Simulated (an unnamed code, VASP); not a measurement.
# Na2CaMgP2O8 in two plane-wave programs, part 2 of 3

Aim: how closely do two programs agree when they are given the same cell, functional and k mesh? The cell is taken from a series of runs on this material, whose earlier steps may have relaxed, scaled, displaced or heated it; both programs get it as it stands.

VASP 6.6.1 and the unnamed code.

So far: The structure; the unnamed code: dielectric response, LDA.

## (3) VASP: dielectric response, LDA

Level of this step: LDA; plane waves and PAW (Na_pv, Ca_sv, Mg, P, O) (VASP).

The same cell, functional (in two slightly different forms) and mesh now go to VASP, with its own data sets.

Lines of VASP's logs that name or quote its potential files are left out.

INCAR

```
SYSTEM = Na2CaMgP2O8
PREC = Accurate
ENCUT = 520
EDIFF = 1E-08
NELM = 120
ISMEAR = 0
SIGMA = 0.01
LREAL = .FALSE.
ALGO = Normal
GGA = PW92
NBANDS = 56
LORBIT = 11
LWAVE = .FALSE.
LCHARG = .FALSE.
ISIF = 2
LEPSILON = .TRUE.
LASPH = .TRUE.
GGA_COMPAT = .FALSE.
EFERMI = MIDGAP
KPAR = 4
```

POSCAR

```
Na2CaMgP2O8
1.0
    5.3090000000      0.0000000000      0.0000000000
   -2.6545000000      4.5977288687      0.0000000000
    0.0000000000      0.0000000000      7.2370000000
Na Ca Mg P O
2 1 1 2 8
Direct
    0.3333333333      0.6666666667      0.7042996018
    0.6666666667      0.3333333333      0.2957003982
    0.0000000000      0.0000000000      0.5000000000
    0.0000000000      0.0000000000      0.0000000000
    0.3333333333      0.6666666667      0.1970762484
    0.6666666667      0.3333333333      0.8029237516
    0.3333333333      0.6666666667      0.9893300993
    0.6666666667      0.3333333333      0.0106699007
    0.1743953790      0.8256046210      0.2716649580
    0.1743953790      0.3487907579      0.2716649580
    0.6512092421      0.8256046210      0.2716649580
    0.8256046210      0.1743953790      0.7283350420
    0.3487907579      0.1743953790      0.7283350420
    0.8256046210      0.6512092421      0.7283350420
```

KPOINTS

```
Automatic mesh
0
Gamma
6 6 4
0 0 0
```

Potentials, in the order of the species: Na_pv, Ca_sv, Mg, P and O (LDA family, release 64).

Run with:

```
mpirun -np 4 vasp_std
```

The program printed:

```text
[banner, memory and clock lines left out]
running    4 mpi-ranks, on    1 nodes
 distrk:  each k-point on    1 cores,    4 groups
 distr:  one band on    1 cores,    1 groups

 POSCAR found type information on POSCAR NaCaMgP O
 POSCAR found :  5 types and      14 ions
|                                                                             |
|               ----> ADVICE to this user running VASP <----                  |
|                                                                             |
|     You enforced a specific xc type in the INCAR file but a different       |
|     [... a line on the potential file left out ...]
|     I HOPE YOU KNOW WHAT YOU ARE DOING!                                     |
|                                                                             |

 LDA part: xc-table for (Slater(with rela. corr.)+PW92), standard interpolation
 POSCAR, INCAR and KPOINTS ok, starting setup
 FFT: planning ... GRIDC
 FFT: planning ... GRID_SOFT
 FFT: planning ... GRID
 WAVECAR not read
 entering main loop
       N       E                     dE             d eps       ncg     rms          rms(c)
DAV:   1     0.870609676312E+03    0.87061E+03   -0.42308E+04  2744   0.156E+03
DAV:   2    -0.132083813651E+01   -0.87193E+03   -0.81590E+03  3016   0.424E+02
DAV:   3    -0.108239043943E+03   -0.10692E+03   -0.10548E+03  3168   0.159E+02
DAV:   4    -0.112907088963E+03   -0.46680E+01   -0.46326E+01  4040   0.344E+01
DAV:   5    -0.113112066709E+03   -0.20498E+00   -0.20478E+00  4328   0.536E+00    0.342E+01
DAV:   6    -0.994566696322E+02    0.13655E+02   -0.52118E+01  3368   0.428E+01    0.182E+01
DAV:   7    -0.993854381600E+02    0.71231E-01   -0.57329E+00  3624   0.105E+01    0.567E+00
DAV:   8    -0.991565003723E+02    0.22894E+00   -0.47360E-01  3808   0.334E+00    0.208E+00
DAV:   9    -0.990965159124E+02    0.59984E-01   -0.92000E-02  3664   0.163E+00    0.384E-01
DAV:  10    -0.990961091043E+02    0.40681E-03   -0.96389E-03  3608   0.502E-01    0.153E-01
DAV:  11    -0.990960256667E+02    0.83438E-04   -0.84060E-04  3648   0.163E-01    0.763E-02
DAV:  12    -0.990960251026E+02    0.56413E-06   -0.18998E-04  3272   0.756E-02    0.187E-02
DAV:  13    -0.990960263194E+02   -0.12168E-05   -0.57147E-05  4216   0.397E-02    0.107E-02
DAV:  14    -0.990960254632E+02    0.85621E-06   -0.96309E-06  3304   0.173E-02    0.349E-03
DAV:  15    -0.990960255898E+02   -0.12664E-06   -0.15046E-06  3344   0.644E-03    0.158E-03
DAV:  16    -0.990960255981E+02   -0.83064E-08   -0.22436E-07  3384   0.219E-03    0.137E-03
DAV:  17    -0.990960255896E+02    0.85174E-08   -0.53616E-08  2904   0.102E-03
   1 F= -.99096026E+02 E0= -.99096026E+02  d E =0.000000E+00
 Linear response reoptimize wavefunctions to high precision
DAV:   1    -0.990960255902E+02   -0.63119E-09   -0.39349E-09  1920   0.356E-04
DAV:   2    -0.990960255903E+02   -0.60027E-10   -0.88608E-10  1872   0.174E-04
 Linear response G [H, r] |phi>, progress :
  Direction:   1
       N       E                     dE             d eps       ncg     rms
RMM:   1    -0.313097625730E+03   -0.31310E+03    0.12208E+02  6062   0.143E+02
RMM:   2    -0.283690314041E+03    0.29407E+02   -0.75944E+01  5051   0.377E+01
RMM:   3    -0.285359798324E+03   -0.16695E+01   -0.93965E+00  6130   0.109E+01
RMM:   4    -0.285598427433E+03   -0.23863E+00   -0.14749E+00  6587   0.325E+00
RMM:   5    -0.285668608300E+03   -0.70181E-01   -0.29570E-01  6888   0.129E+00
RMM:   6    -0.285681693975E+03   -0.13086E-01   -0.61923E-02  6949   0.545E-01
RMM:   7    -0.285684632538E+03   -0.29386E-02   -0.22209E-02  7114   0.269E-01
RMM:   8    -0.285685510535E+03   -0.87800E-03   -0.47586E-03  7171   0.144E-01
RMM:   9    -0.285685777209E+03   -0.26667E-03   -0.34809E-03  7220   0.797E-02
RMM:  10    -0.285685862698E+03   -0.85489E-04   -0.85320E-05  7170   0.498E-02
RMM:  11    -0.285685880455E+03   -0.17757E-04   -0.80885E-06  7123   0.346E-02
RMM:  12    -0.285685890396E+03   -0.99412E-05   -0.33401E-04  7055   0.269E-02
RMM:  13    -0.285685888171E+03    0.22247E-05    0.29596E-04  7026   0.231E-02
RMM:  14    -0.285685885880E+03    0.22914E-05   -0.30376E-04  6994   0.210E-02
RMM:  15    -0.285685890773E+03   -0.48933E-05    0.15364E-04  6982   0.199E-02
RMM:  16    -0.285685892588E+03   -0.18149E-05   -0.14419E-04  6982   0.193E-02
RMM:  17    -0.285685890482E+03    0.21066E-05    0.48055E-05  6951   0.190E-02
RMM:  18    -0.285685889947E+03    0.53448E-06    0.22382E-04  6951   0.188E-02
 Linear response G [H, r] |phi>, progress :
  Direction:   2
       N       E                     dE             d eps       ncg     rms
RMM:   1    -0.313121899828E+03   -0.31312E+03    0.11675E+02  6052   0.142E+02
RMM:   2    -0.283906609801E+03    0.29215E+02   -0.77355E+01  5062   0.379E+01
RMM:   3    -0.285533987055E+03   -0.16274E+01   -0.91939E+00  6161   0.108E+01
[...]
RMM:  14    -0.945407040853E+00   -0.61347E-08   -0.11533E-06  6246   0.115E-03
RMM:  15    -0.945407041337E+00   -0.48421E-09   -0.23026E-06  6117   0.110E-03
RMM:  16    -0.945407043417E+00   -0.20802E-08   -0.75227E-07  5965   0.107E-03
RMM:  17    -0.945407043254E+00    0.16321E-09   -0.87909E-07  5844   0.105E-03
 change of polarisation eV/A/(eV/A) component  2 :    -0.199     1.891    -0.017
 dielectric tensor                  component  2 :    -0.204     2.937    -0.018
[...]
RMM:   5    -0.909190210644E+00   -0.18701E-01   -0.12687E-02 11170   0.363E-01    0.863E-02
RMM:   6    -0.913176466969E+00   -0.39863E-02   -0.27286E-03 12671   0.151E-01    0.430E-02
RMM:   7    -0.913666214259E+00   -0.48975E-03   -0.78723E-04 11968   0.814E-02    0.246E-02
RMM:   8    -0.914095594494E+00   -0.42938E-03   -0.20062E-04 12583   0.417E-02    0.624E-03
RMM:   9    -0.914150693149E+00   -0.55099E-04   -0.35602E-05 13162   0.213E-02    0.457E-03
RMM:  10    -0.914148628005E+00    0.20651E-05   -0.35810E-05 13209   0.119E-02    0.805E-04
RMM:  11    -0.914137393745E+00    0.11234E-04   -0.11049E-05 13311   0.703E-03    0.179E-03
RMM:  12    -0.914135271953E+00    0.21218E-05    0.41728E-06 13212   0.450E-03    0.290E-04
RMM:  13    -0.914135068372E+00    0.20358E-06    0.14658E-05 13559   0.280E-03    0.383E-04
RMM:  14    -0.914136167731E+00   -0.10994E-05   -0.30547E-06 13229   0.194E-03    0.236E-04
RMM:  15    -0.914136482092E+00   -0.31436E-06   -0.14656E-06 12993   0.146E-03    0.129E-04
RMM:  16    -0.914136207403E+00    0.27469E-06    0.54937E-06 12782   0.120E-03    0.697E-05
RMM:  17    -0.914136317166E+00   -0.10976E-06    0.10261E-06 12383   0.105E-03    0.111E-04
RMM:  18    -0.914136656684E+00   -0.33952E-06    0.54321E-06 12342   0.993E-04    0.363E-05
RMM:  19    -0.914136650233E+00    0.64512E-08    0.41275E-06 11676   0.936E-04    0.255E-05
RMM:  20    -0.914136551219E+00    0.99014E-07    0.46698E-06 11261   0.915E-04    0.954E-06
 change of polarisation eV/A/(eV/A) component  1 :     1.723    -0.108    -0.002
 dielectric tensor                  component  1 :     2.765    -0.111    -0.002
 Linear response to external field, progress :
  Direction:   2
       N       E                     dE             d eps       ncg     rms          rms(c)
RMM:   1    -0.889442617067E+00   -0.88944E+00   -0.25660E+00 10529   0.470E+00
RMM:   2    -0.940472923710E+00   -0.51030E-01   -0.80980E-02 11301   0.105E+00    0.178E+00
RMM:   3    -0.888533255985E+00    0.51940E-01   -0.14357E-01 10340   0.120E+00    0.912E-01
RMM:   4    -0.890526640992E+00   -0.19934E-02   -0.25427E-02 10944   0.577E-01    0.384E-01
RMM:   5    -0.909178630097E+00   -0.18652E-01   -0.12568E-02 11233   0.362E-01    0.862E-02
RMM:   6    -0.913176230597E+00   -0.39976E-02   -0.26626E-03 12763   0.150E-01    0.433E-02
RMM:   7    -0.913663906010E+00   -0.48768E-03   -0.80551E-04 12097   0.808E-02    0.243E-02
RMM:   8    -0.914082093353E+00   -0.41819E-03   -0.21283E-04 12745   0.404E-02    0.595E-03
RMM:   9    -0.914150097918E+00   -0.68005E-04   -0.18805E-05 13463   0.204E-02    0.458E-03
RMM:  10    -0.914150092857E+00    0.50610E-08   -0.34071E-05 13316   0.117E-02    0.919E-04
RMM:  11    -0.914137409006E+00    0.12684E-04   -0.20400E-05 13591   0.701E-03    0.166E-03
RMM:  12    -0.914135207221E+00    0.22018E-05   -0.92188E-07 13429   0.444E-03    0.224E-04
RMM:  13    -0.914135278919E+00   -0.71699E-07   -0.64671E-06 13830   0.276E-03    0.284E-04
RMM:  14    -0.914136350747E+00   -0.10718E-05    0.81874E-07 13490   0.188E-03    0.225E-04
[...]
RMM:  23    -0.914136681063E+00   -0.82851E-07    0.10464E-06 11536   0.894E-04    0.990E-05
RMM:  24    -0.914136758205E+00   -0.77141E-07    0.12592E-06 11819   0.892E-04    0.693E-05
RMM:  25    -0.914136749415E+00    0.87900E-08    0.23607E-06 11631   0.891E-04    0.446E-05
RMM:  26    -0.914136789582E+00   -0.40167E-07    0.24688E-06 11324   0.886E-04    0.326E-05
RMM:  27    -0.914136802363E+00   -0.12781E-07    0.44261E-06 11245   0.886E-04    0.239E-05
RMM:  28    -0.914136779847E+00    0.22516E-07   -0.34720E-06 11009   0.885E-04    0.219E-05
RMM:  29    -0.914136778780E+00    0.10668E-08    0.14379E-06 11155   0.885E-04    0.159E-05
RMM:  30    -0.914136811862E+00   -0.33082E-07    0.48403E-06 11326   0.886E-04    0.809E-06
 change of polarisation eV/A/(eV/A) component  2 :    -0.108     1.723    -0.000
 dielectric tensor                  component  2 :    -0.111     2.765    -0.000
 Linear response to external field, progress :
  Direction:   3
       N       E                     dE             d eps       ncg     rms          rms(c)
RMM:   1    -0.976862981120E+00   -0.97686E+00   -0.29435E+00  5391   0.469E+00
RMM:   2    -0.102549387991E+01   -0.48631E-01   -0.95321E-02  5615   0.111E+00    0.197E+00
RMM:   3    -0.939292734838E+00    0.86201E-01   -0.24696E-01  5407   0.153E+00    0.947E-01
RMM:   4    -0.937023948504E+00    0.22688E-02   -0.32988E-02  5665   0.684E-01    0.440E-01
RMM:   5    -0.959307891418E+00   -0.22284E-01   -0.19810E-02  5730   0.508E-01    0.104E-01
RMM:   6    -0.965452439171E+00   -0.61445E-02   -0.78371E-03  6243   0.208E-01    0.799E-02
RMM:   7    -0.965780285769E+00   -0.32785E-03   -0.21344E-03  5845   0.112E-01    0.205E-02
RMM:   8    -0.966291198055E+00   -0.51091E-03   -0.11502E-03  6167   0.462E-02    0.966E-03
RMM:   9    -0.966284622370E+00    0.65757E-05   -0.14845E-04  6352   0.215E-02    0.453E-03
RMM:  10    -0.966187343742E+00    0.97279E-04   -0.29022E-05  6248   0.117E-02    0.271E-03
RMM:  11    -0.966199247195E+00   -0.11903E-04   -0.90371E-05  6292   0.751E-03    0.111E-03
RMM:  12    -0.966187902703E+00    0.11344E-04   -0.32724E-05  6400   0.431E-03    0.305E-04
RMM:  13    -0.966186901139E+00    0.10016E-05   -0.29085E-05  6611   0.269E-03    0.428E-04
RMM:  14    -0.966185684696E+00    0.12164E-05    0.20107E-05  6445   0.187E-03    0.229E-04
RMM:  15    -0.966186272550E+00   -0.58785E-06    0.14902E-05  6469   0.139E-03    0.150E-04
RMM:  16    -0.966186742830E+00   -0.47028E-06    0.76856E-06  6420   0.109E-03    0.454E-05
RMM:  17    -0.966187629846E+00   -0.88702E-06    0.61575E-07  6174   0.942E-04    0.849E-05
RMM:  18    -0.966187881208E+00   -0.25136E-06   -0.31245E-06  5664   0.864E-04    0.745E-05
RMM:  19    -0.966187599400E+00    0.28181E-06   -0.20263E-06  5486   0.821E-04    0.857E-05
RMM:  20    -0.966186817455E+00    0.78195E-06    0.92387E-06  5589   0.806E-04    0.555E-05
RMM:  21    -0.966187128909E+00   -0.31145E-06    0.71682E-06  5241   0.788E-04    0.632E-05
RMM:  22    -0.966187856958E+00   -0.72805E-06   -0.14080E-06  5169   0.783E-04    0.610E-05
RMM:  23    -0.966187705746E+00    0.15121E-06    0.34022E-06  5209   0.779E-04    0.628E-05
 change of polarisation eV/A/(eV/A) component  3 :    -0.020    -0.018     1.807
 dielectric tensor                  component  3 :    -0.021    -0.018     2.851
 Born effective charges drift removed
```

Hardware: 4 MPI ranks of Intel Xeon 6975P-C (Granite Rapids), shared host.

(Continued in part 3 of 3.)

[Lines on the potential files, build, host, timing and source positions are cut from VASP's logs without a mark.]

[Logs are printed without paths, hosts, clocks, repeated set-up lines and the standing remarks that a program may print on its own settings, such as how far it seeks lower states.]

[Hosts, paths, dates, database ids (printed as entryN), source tags and the programs' standing remarks are cut or masked in the printed files.]

[VASP runs that did not converge can be left out without a line of their own.]
